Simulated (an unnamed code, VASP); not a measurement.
## AlAs: VASP beside the unnamed code

Wanted: the spread between two codes on one cell, functional and k mesh. The cell is taken from a series of runs on this material, whose earlier steps may have relaxed, scaled, displaced or heated it; both programs get it as it stands.

Calculated with the unnamed code; plane waves, with VASP 6.6.1 beside it; LDA.

## Step 1: Starting point

Symmetry: I-4m2, No. 119, tetragonal system. The conventional cell has a = 4.037 Å, b = 4.037 Å, c = 5.404 Å, α = 90.00°, β = 90.00°, γ = 90.00°. Nearest to Al lie 4 As at 2.43 Å. As has 4 Al at 2.43 Å nearest. Farther neighbours are not listed.

Structure file:

```xyz
2
Lattice="0.0000 2.8544 2.7019 2.8544 0.0000 2.7019 2.8544 2.8544 0.0000" Properties=species:S:1:pos:R:3 pbc="T T T"
Al    0.0000    0.0000    0.0000
As    4.2816    4.2816    4.0528
```

## Step 2: VASP: zone-centre phonons, LDA

Second derivatives magnify differences that forces hide, and they need a tight electronic threshold.

Lines of VASP's logs that name or quote its potential files are left out.

File INCAR:

```
SYSTEM = AlAs
PREC = Accurate
ENCUT = 500
EDIFF = 1E-08
NELM = 120
ISMEAR = 0
SIGMA = 0.01
LREAL = .FALSE.
ALGO = Normal
GGA = CA
NBANDS = 10
LORBIT = 11
LWAVE = .FALSE.
LCHARG = .FALSE.
ISIF = 2
IBRION = 8
LEPSILON = .TRUE.
LASPH = .TRUE.
GGA_COMPAT = .FALSE.
EFERMI = MIDGAP
KPAR = 2
```

File POSCAR:

```
AlAs
1.0
    0.0000000000      2.8544073878      2.7018592442
    2.8544073878      0.0000000000      2.7018592442
    2.8544073878      2.8544073878      0.0000000000
Al As
1 1
Direct
    0.0000000000      0.0000000000      0.0000000000
    0.7500000000      0.7500000000      0.7500000000
```

File KPOINTS:

```
Automatic mesh
0
Gamma
12 12 12
0 0 0
```

Potentials, in the order of the species: Al and As (LDA family, release 64).

Launch:

```
> mpirun -np 2 vasp_std
```

Numbers of over 12 decimals in the logs are rounded to 6 here.

Log:

```text
[banner, memory and clock lines left out]
running    2 mpi-ranks, on    1 nodes
 distrk:  each k-point on    1 cores,    2 groups
 distr:  one band on    1 cores,    1 groups

 POSCAR found type information on POSCAR AlAs
 POSCAR found :  2 types and       2 ions
 LDA part: xc-table for (Slater(with rela. corr.)+CA(PZ))
 , standard interpolation
 POSCAR, INCAR and KPOINTS ok, starting setup
 FFT: planning ... GRIDC
 FFT: planning ... GRID_SOFT
 FFT: planning ... GRID
 WAVECAR not read
 entering main loop
       N       E                     dE             d eps       ncg     rms          rms(c)
DAV:   1     0.125167698289E+02    0.12517E+02   -0.30100E+03  3284   0.584E+02
DAV:   2    -0.992976283678E+01   -0.22447E+02   -0.21640E+02  4158   0.893E+01
DAV:   3    -0.108195483162E+02   -0.88979E+00   -0.88847E+00  4098   0.187E+01
DAV:   4    -0.108252255200E+02   -0.56772E-02   -0.56768E-02  3854   0.175E+00
DAV:   5    -0.108252919903E+02   -0.66470E-04   -0.66470E-04  3894   0.182E-01    0.345E+00
DAV:   6    -0.105619781703E+02    0.26331E+00   -0.42669E-01  3486   0.254E+00    0.195E+00
DAV:   7    -0.105024344954E+02    0.59544E-01   -0.19811E-01  3922   0.183E+00    0.672E-01
DAV:   8    -0.104989237012E+02    0.35108E-02   -0.13725E-02  3514   0.581E-01    0.900E-02
DAV:   9    -0.104988854146E+02    0.38287E-04   -0.73919E-04  3640   0.150E-01    0.404E-02
DAV:  10    -0.104988952763E+02   -0.98616E-05   -0.35948E-05  3636   0.326E-02    0.115E-02
DAV:  11    -0.104988965849E+02   -0.13086E-05   -0.26373E-06  3900   0.967E-03    0.665E-03
DAV:  12    -0.104988962208E+02    0.36404E-06   -0.15813E-06  3524   0.513E-03    0.125E-03
DAV:  13    -0.104988962243E+02   -0.34395E-08   -0.42922E-08  3820   0.140E-03
   1 F= -.10498896E+02 E0= -.10498896E+02  d E =0.000000E+00
 Linear response reoptimize wavefunctions to high precision
DAV:   1    -0.104988962229E+02    0.13745E-08   -0.43853E-09  3548   0.313E-04
DAV:   2    -0.104988962229E+02   -0.11482E-10   -0.76279E-11  1802   0.642E-05
 Linear response G [H, r] |phi>, progress :
  Direction:   1
       N       E                     dE             d eps       ncg     rms
RMM:   1    -0.422464716284E+02   -0.42246E+02    0.45594E+01  8401   0.439E+01
RMM:   2    -0.342344172162E+02    0.80121E+01   -0.34212E+00  5352   0.111E+01
RMM:   3    -0.342342068019E+02    0.21041E-03   -0.64702E-02  5477   0.149E+00
RMM:   4    -0.342342323268E+02   -0.25525E-04   -0.16747E-03  5787   0.229E-01
RMM:   5    -0.342341935413E+02    0.38785E-04   -0.85208E-05  5729   0.388E-02
RMM:   6    -0.342341905667E+02    0.29747E-05   -0.15671E-05  5953   0.773E-03
RMM:   7    -0.342341903202E+02    0.24648E-06   -0.10524E-05  5910   0.174E-03
RMM:   8    -0.342341903117E+02    0.84328E-08   -0.93085E-06  5987   0.607E-04
RMM:   9    -0.342341902507E+02    0.61088E-07   -0.10622E-05  4814   0.372E-04
RMM:  10    -0.342341903081E+02   -0.57437E-07   -0.35716E-06  3860   0.333E-04
RMM:  11    -0.342341899435E+02    0.36458E-06    0.43398E-05  3275   0.329E-04
RMM:  12    -0.342341897572E+02    0.18629E-06    0.15181E-05  2873   0.327E-04
RMM:  13    -0.342341896854E+02    0.71807E-07    0.19765E-05  2343   0.327E-04
 Linear response G [H, r] |phi>, progress :
  Direction:   2
       N       E                     dE             d eps       ncg     rms
RMM:   1    -0.361881993618E+02   -0.36188E+02    0.75521E+01  8244   0.422E+01
RMM:   2    -0.301852727854E+02    0.60029E+01   -0.29136E+00  5377   0.103E+01
RMM:   3    -0.301906788825E+02   -0.54061E-02   -0.57601E-02  5477   0.140E+00
RMM:   4    -0.301907303721E+02   -0.51490E-04   -0.15445E-03  5805   0.217E-01
RMM:   5    -0.301906968179E+02    0.33554E-04   -0.75284E-05  5758   0.372E-02
RMM:   6    -0.301906941157E+02    0.27022E-05   -0.10454E-05  6003   0.751E-03
RMM:   7    -0.301906939113E+02    0.20442E-06   -0.76955E-06  5966   0.173E-03
RMM:   8    -0.301906938790E+02    0.32293E-07   -0.85978E-06  5991   0.631E-04
RMM:   9    -0.301906934474E+02    0.43159E-06   -0.49655E-06  4831   0.401E-04
RMM:  10    -0.301906930077E+02    0.43972E-06   -0.10631E-05  3950   0.361E-04
RMM:  11    -0.301906929309E+02    0.76738E-07    0.21075E-05  3404   0.357E-04
RMM:  12    -0.301906927045E+02    0.22640E-06    0.84820E-06  2823   0.357E-04
RMM:  13    -0.301906926902E+02    0.14363E-07    0.55132E-06  2286   0.356E-04
 Linear response G [H, r] |phi>, progress :
  Direction:   3
       N       E                     dE             d eps       ncg     rms
RMM:   1    -0.382952713454E+02   -0.38295E+02    0.74231E+01  8156   0.434E+01
RMM:   2    -0.322089510634E+02    0.60863E+01   -0.30482E+00  5308   0.106E+01
RMM:   3    -0.322187789161E+02   -0.98279E-02   -0.54366E-02  5429   0.141E+00
RMM:   4    -0.322191041635E+02   -0.32525E-03   -0.99822E-04  5756   0.218E-01
RMM:   5    -0.322191204053E+02   -0.16242E-04   -0.35979E-05  5769   0.371E-02
RMM:   6    -0.322191208524E+02   -0.44709E-06   -0.32233E-06  5919   0.746E-03
[...]
change of polarisation eV/A/(eV/A) component  2 :     0.755     1.946    -0.473
 dielectric tensor                  component  2 :     3.101     9.000    -1.944
 Linear response to external field (no local field effect), progress :
  Direction:   3
       N       E                     dE             d eps       ncg     rms          rms(c)
[...]
change of polarisation eV/A/(eV/A) component  2 :     0.380     2.091     0.033
 dielectric tensor                  component  2 :     1.562     9.595     0.135
 Linear response to external field, progress :
  Direction:   3
       N       E                     dE             d eps       ncg     rms          rms(c)
RMM:   1    -0.106764861095E+01   -0.10676E+01   -0.45285E+00 12763   0.313E+00
RMM:   2    -0.109278315458E+01   -0.25135E-01   -0.11956E-02  9151   0.562E-01    0.142E+00
RMM:   3    -0.104476290093E+01    0.48020E-01   -0.31051E-02  9145   0.780E-01    0.786E-01
RMM:   4    -0.107419459294E+01   -0.29432E-01   -0.31497E-02  9193   0.818E-01    0.140E-01
RMM:   5    -0.108585017271E+01   -0.11656E-01   -0.88577E-04  9298   0.179E-01    0.181E-02
RMM:   6    -0.108629706599E+01   -0.44689E-03   -0.20589E-05  9560   0.270E-02    0.103E-02
RMM:   7    -0.108665014592E+01   -0.35308E-03   -0.15473E-06  9444   0.785E-03    0.756E-04
RMM:   8    -0.108665212469E+01   -0.19788E-05   -0.22843E-08  9996   0.980E-04    0.352E-04
RMM:   9    -0.108665184481E+01    0.27988E-06    0.73650E-08  9631   0.311E-04    0.263E-05
RMM:  10    -0.108665279995E+01   -0.95514E-06    0.82561E-08  7296   0.590E-05    0.124E-05
RMM:  11    -0.108665255496E+01    0.24499E-06    0.52752E-07  5247   0.515E-05    0.244E-06
 change of polarisation eV/A/(eV/A) component  3 :     0.747     0.199     2.021
 dielectric tensor                  component  3 :     3.071     0.817     9.306
 Linear response DOF=           4
 Linear response progress:
  Degree of freedom:   1/  4
       N       E                     dE             d eps       ncg     rms          rms(c)
RMM:   1    -0.721499839801E-02   -0.72150E-02    0.78916E-04 22760   0.550E-01
RMM:   2    -0.601720068243E-02    0.11978E-02   -0.48778E-04 14772   0.134E-01    0.506E-02
RMM:   3    -0.596476140000E-02    0.52439E-04   -0.16165E-05 15866   0.251E-02    0.305E-02
RMM:   4    -0.594495223190E-02    0.19809E-04   -0.10934E-05 15451   0.209E-02    0.258E-03
RMM:   5    -0.593722653708E-02    0.77257E-05   -0.35516E-07 16328   0.322E-03    0.647E-04
RMM:   6    -0.593469896609E-02    0.25276E-05   -0.12989E-08 16314   0.836E-04    0.236E-04
RMM:   7    -0.593423372999E-02    0.46524E-06    0.11054E-08 16434   0.242E-04    0.456E-05
RMM:   8    -0.593417278051E-02    0.60949E-07    0.14722E-08 16591   0.503E-05    0.175E-05
RMM:   9    -0.593418621253E-02   -0.13432E-07    0.14353E-08 16798   0.215E-05    0.247E-06
RMM:  10    -0.593418164503E-02    0.45675E-08    0.12302E-08 16683   0.938E-06    0.664E-07
 first order change of Fermi-energy   0.16595E-04
 force on displaced ion       1 direction 1 :  -9.839   0.000   0.000
 Born effective charge ion    1 direction 1 :   2.202   0.000   0.000
 Linear response progress:
  Degree of freedom:   2/  4
       N       E                     dE             d eps       ncg     rms          rms(c)
RMM:   1    -0.681777816018E-02   -0.68178E-02    0.17071E-04 12909   0.527E-01
RMM:   2    -0.580957314514E-02    0.10082E-02   -0.45350E-04  8667   0.131E-01    0.491E-02
RMM:   3    -0.574195132203E-02    0.67622E-04   -0.11789E-05  9227   0.240E-02    0.299E-02
RMM:   4    -0.569921996350E-02    0.42731E-04   -0.87562E-06  9057   0.204E-02    0.200E-03
RMM:   5    -0.569200181388E-02    0.72181E-05   -0.22200E-07  9516   0.266E-03    0.691E-04
RMM:   6    -0.568907567111E-02    0.29261E-05   -0.25330E-08  9475   0.831E-04    0.206E-04
RMM:   7    -0.568876945856E-02    0.30621E-06   -0.18023E-09  9593   0.194E-04    0.375E-05
RMM:   8    -0.568878290451E-02   -0.13446E-07   -0.90421E-10  9719   0.375E-05    0.147E-05
RMM:   9    -0.568878067985E-02    0.22247E-08   -0.70995E-10  9889   0.197E-05    0.242E-06
 first order change of Fermi-energy   0.12866E-03
 force on displaced ion       1 direction 3 :  -0.000  -0.000  -9.434
 Born effective charge ion    1 direction 3 :   0.000   0.000   1.967
 Linear response progress:
  Degree of freedom:   3/  4
       N       E                     dE             d eps       ncg     rms          rms(c)
RMM:   1    -0.462240451116E-01   -0.46224E-01    0.85495E-02 22105   0.118E+00
RMM:   2    -0.462321787632E-01   -0.81337E-05   -0.92111E-04 15314   0.202E-01    0.908E-02
RMM:   3    -0.463868471145E-01   -0.15467E-03   -0.82984E-05 15691   0.457E-02    0.511E-02
RMM:   4    -0.467757330701E-01   -0.38889E-03   -0.70641E-05 15453   0.407E-02    0.673E-03
RMM:   5    -0.467696108827E-01    0.61222E-05   -0.21513E-06 16155   0.829E-03    0.228E-03
RMM:   6    -0.467647156496E-01    0.48952E-05   -0.30732E-08 16667   0.117E-03    0.133E-03
RMM:   7    -0.467619733524E-01    0.27423E-05   -0.31511E-09 16555   0.372E-04    0.195E-04
RMM:   8    -0.467618678436E-01    0.10551E-06    0.59868E-10 16958   0.882E-05    0.173E-05
RMM:   9    -0.467618677679E-01    0.75746E-10    0.59287E-10 17082   0.314E-05    0.308E-06
 first order change of Fermi-energy   0.44025E-04
 force on displaced ion       2 direction 1 :  -9.838   0.000   0.000
 Born effective charge ion    2 direction 1 :  -2.207   0.000   0.000
 Linear response progress:
  Degree of freedom:   4/  4
       N       E                     dE             d eps       ncg     rms          rms(c)
RMM:   1    -0.459034633085E-01   -0.45903E-01    0.80600E-02 12793   0.117E+00
RMM:   2    -0.459601529152E-01   -0.56690E-04   -0.85932E-04  8940   0.196E-01    0.856E-02
RMM:   3    -0.461049699559E-01   -0.14482E-03   -0.65976E-05  9224   0.421E-02    0.486E-02
RMM:   4    -0.464675178838E-01   -0.36255E-03   -0.56277E-05  9060   0.375E-02    0.617E-03
RMM:   5    -0.464616133864E-01    0.59045E-05   -0.16164E-06  9452   0.718E-03    0.208E-03
RMM:   6    -0.464569396017E-01    0.46738E-05   -0.30280E-08  9676   0.104E-03    0.123E-03
RMM:   7    -0.464541421808E-01    0.27974E-05   -0.56901E-09  9720   0.350E-04    0.174E-04
RMM:   8    -0.464539155334E-01    0.22665E-06   -0.30615E-09  9871   0.882E-05    0.250E-05
RMM:   9    -0.464539659261E-01   -0.50393E-07   -0.30151E-09 10063   0.307E-05    0.234E-06
RMM:  10    -0.464539762626E-01   -0.10337E-07    0.65735E-10 10213   0.194E-05    0.124E-06
RMM:  11    -0.464539754071E-01    0.85552E-09   -0.26806E-09  7005   0.172E-05    0.432E-07
 first order change of Fermi-energy   0.44738E-03
 force on displaced ion       2 direction 3 :  -0.000  -0.000  -9.436
 Born effective charge ion    2 direction 3 :   0.000   0.000  -1.974
 Born effective charges drift removed
 Linear response finished
```

Hardware: 2 MPI ranks of Intel Xeon Platinum 8375C at 2.90GHz (Ice Lake), shared host.

Parts of OUTCAR (step 2):

```text
ion  position               nearest neighbor table
   1  0.000  0.000  0.000-   2 2.43   2 2.43   2 2.43   2 2.43
   2  0.750  0.750  0.750-   1 2.43   1 2.43   1 2.43   1 2.43

  LATTYP: Found a body centered tetragonal cell.
 ALAT       =     4.0367416404
 C/A-ratio  =     1.3386337224

 Subroutine GETGRP returns: Found  8 space group operations
 (whereof  8 operations were pure point group operations)

The static configuration has the point symmetry D_2d.

 Found    163 irreducible k-points:

   k-points           NKPTS =    163   k-points in BZ     NKDIM =    163   number of bands    NBANDS=     10

   dimension x,y,z NGX =    30 NGY =   30 NGZ =   30
   dimension x,y,z NGXF=    60 NGYF=   60 NGZF=   60

   ENCUT  =  500.0 eV  36.75 Ry    6.06 a.u.   7.17  7.17  7.36*2*pi/ulx,y,z

   NELECT =       8.0000    total number of electrons

 k-points in reciprocal lattice and weights: Automatic mesh
   0.00000000  0.00000000  0.00000000       0.001
   0.08333333  0.00000000  0.00000000       0.005
   0.16666667  0.00000000  0.00000000       0.005
   0.25000000  0.00000000  0.00000000       0.005
   0.33333333  0.00000000  0.00000000       0.005
   0.41666667 -0.00000000  0.00000000       0.005
   0.50000000  0.00000000  0.00000000       0.002
   0.08333333  0.08333333  0.00000000       0.001
   0.16666667  0.08333333  0.00000000       0.005
[...]
-0.33333333  0.16666667  0.50000000       0.002
  -0.25000000  0.25000000  0.50000000       0.001

 average (electrostatic) potential at core
       1 -74.0855       2 -52.7362

  Total        0.1064080      0.1064080      0.8281656      0.0000000      0.0000000      0.0000000
  in kB        3.8722212      3.8722212     30.1372151      0.0000000      0.0000000      0.0000000
  external PRESSURE =      12.6272191 kB  Pullay stress =       0.0000000 kB

  energy-cutoff  :      500.00
  volume of cell :       44.03
      direct lattice vectors                 reciprocal lattice vectors
     0.000000000  2.854407388  2.701859244    -0.175167708  0.175167708  0.185057753
     2.854407388  0.000000000  2.701859244     0.175167708 -0.175167708  0.185057753
     2.854407388  2.854407388  0.000000000     0.175167708  0.175167708 -0.185057753

 POSITION                                       TOTAL-FORCE (eV/Angst)
 -----------------------------------------------------------------------------------
      0.00000      0.00000      0.00000         0.000000      0.000000      0.000000
      4.28161      4.28161      4.05279        -0.000000     -0.000000     -0.000000
 -----------------------------------------------------------------------------------
    total drift:                                0.000000      0.000000     -0.000000

 MACROSCOPIC STATIC DIELECTRIC TENSOR (including local field effects in DFT)
 ------------------------------------------------------
           9.594816     0.000000     0.000000
           0.000000     9.594816     0.000000
          -0.000000    -0.000000     9.306091
 ------------------------------------------------------

 PIEZOELECTRIC TENSOR (including local field effects)  for field in x, y, z        (C/m^2)
          XX          YY          ZZ          XY          YZ          ZX
  --------------------------------------------------------------------------------
  x     0.00000     0.00000     0.00000     0.00000     0.64465     0.00000
  y     0.00000     0.00000    -0.00000     0.00000     0.00000     0.64465
  z     0.00000     0.00000     0.00000     0.67575     0.00000     0.00000

 BORN EFFECTIVE CHARGES (including local field effects) (in |e|, cummulative output)
 ---------------------------------------------------------------------------------
 ion    1
    1     2.20557     0.00000     0.00000
    2     0.00000     2.20557     0.00000
    3     0.00000     0.00000     1.97044
 ion    2
    1    -2.20557     0.00000     0.00000
    2     0.00000    -2.20557     0.00000
    3     0.00000     0.00000    -1.97044

 Eigenvectors and eigenvalues of the dynamical matrix
 ----------------------------------------------------

   1 f  =   11.010005 THz    69.177902 2PiTHz  367.254236 cm-1    45.533702 meV
             X         Y         Z           dx          dy          dz
      0.000000  0.000000  0.000000     0.000000    0.857470    0.000000
      4.281611  4.281611  4.052789     0.000000   -0.514533    0.000000

   2 f  =   11.010005 THz    69.177902 2PiTHz  367.254236 cm-1    45.533702 meV
             X         Y         Z           dx          dy          dz
      0.000000  0.000000  0.000000     0.857470    0.000000    0.000000
      4.281611  4.281611  4.052789    -0.514533    0.000000    0.000000

   3 f  =   10.781497 THz    67.742143 2PiTHz  359.632028 cm-1    44.588669 meV
             X         Y         Z           dx          dy          dz
      0.000000  0.000000  0.000000     0.000000    0.000000    0.857429
      4.281611  4.281611  4.052789     0.000000    0.000000   -0.514602

   4 f/i=    0.000337 THz     0.002120 2PiTHz    0.011254 cm-1     0.001395 meV
             X         Y         Z           dx          dy          dz
      0.000000  0.000000  0.000000    -0.514533    0.000000    0.000000
      4.281611  4.281611  4.052789    -0.857470    0.000000    0.000000

   5 f/i=    0.000337 THz     0.002120 2PiTHz    0.011254 cm-1     0.001395 meV
             X         Y         Z           dx          dy          dz
      0.000000  0.000000  0.000000     0.000000   -0.514533    0.000000
      4.281611  4.281611  4.052789     0.000000   -0.857470    0.000000

   6 f/i=    0.000535 THz     0.003363 2PiTHz    0.017851 cm-1     0.002213 meV
             X         Y         Z           dx          dy          dz
      0.000000  0.000000  0.000000     0.000000    0.000000   -0.514602
      4.281611  4.281611  4.052789     0.000000    0.000000   -0.857429

 MACROSCOPIC STATIC DIELECTRIC TENSOR IONIC CONTRIBUTION
 ------------------------------------------------------
           2.032086     0.000000     0.000000
           0.000000     2.032086     0.000000
           0.000000     0.000000     1.691255
 ------------------------------------------------------

 ELASTIC MODULI CONTR FROM IONIC RELAXATION (kBar)
 Direction    XX          YY          ZZ          XY          YZ          ZX
 --------------------------------------------------------------------------------
 XX           0.0000      0.0000      0.0000      0.0000      0.0000      0.0000
 YY           0.0000      0.0000      0.0000      0.0000      0.0000      0.0000
 ZZ           0.0000      0.0000      0.0000      0.0000      0.0000      0.0000
 XY           0.0000      0.0000      0.0000   -291.8531      0.0000      0.0000
 YZ           0.0000      0.0000      0.0000      0.0000   -267.5076      0.0000
 ZX           0.0000      0.0000      0.0000      0.0000      0.0000   -252.6979
 --------------------------------------------------------------------------------

 PIEZOELECTRIC TENSOR IONIC CONTR  for field in x, y, z        (C/m^2)
          XX          YY          ZZ          XY          YZ          ZX
  --------------------------------------------------------------------------------
  x     0.00000     0.00000     0.00000     0.00000    -0.69376     0.00000
  y     0.00000     0.00000     0.00000     0.00000     0.00000    -0.67429
  z     0.00000     0.00000     0.00000    -0.66109     0.00000     0.00000
```

[end of part 1 of 2]

[Lines on the potential files, build, host, timing and source positions are cut from VASP's logs without a mark.]

[Logs are printed without paths, hosts, clocks, repeated set-up lines and the standing remarks that a program may print on its own settings, such as how far it seeks lower states.]

[Hosts, paths, dates, database ids (printed as entryN), source tags and the programs' standing remarks are cut or masked in the printed files.]

[VASP runs that did not converge can be left out without a line of their own.]
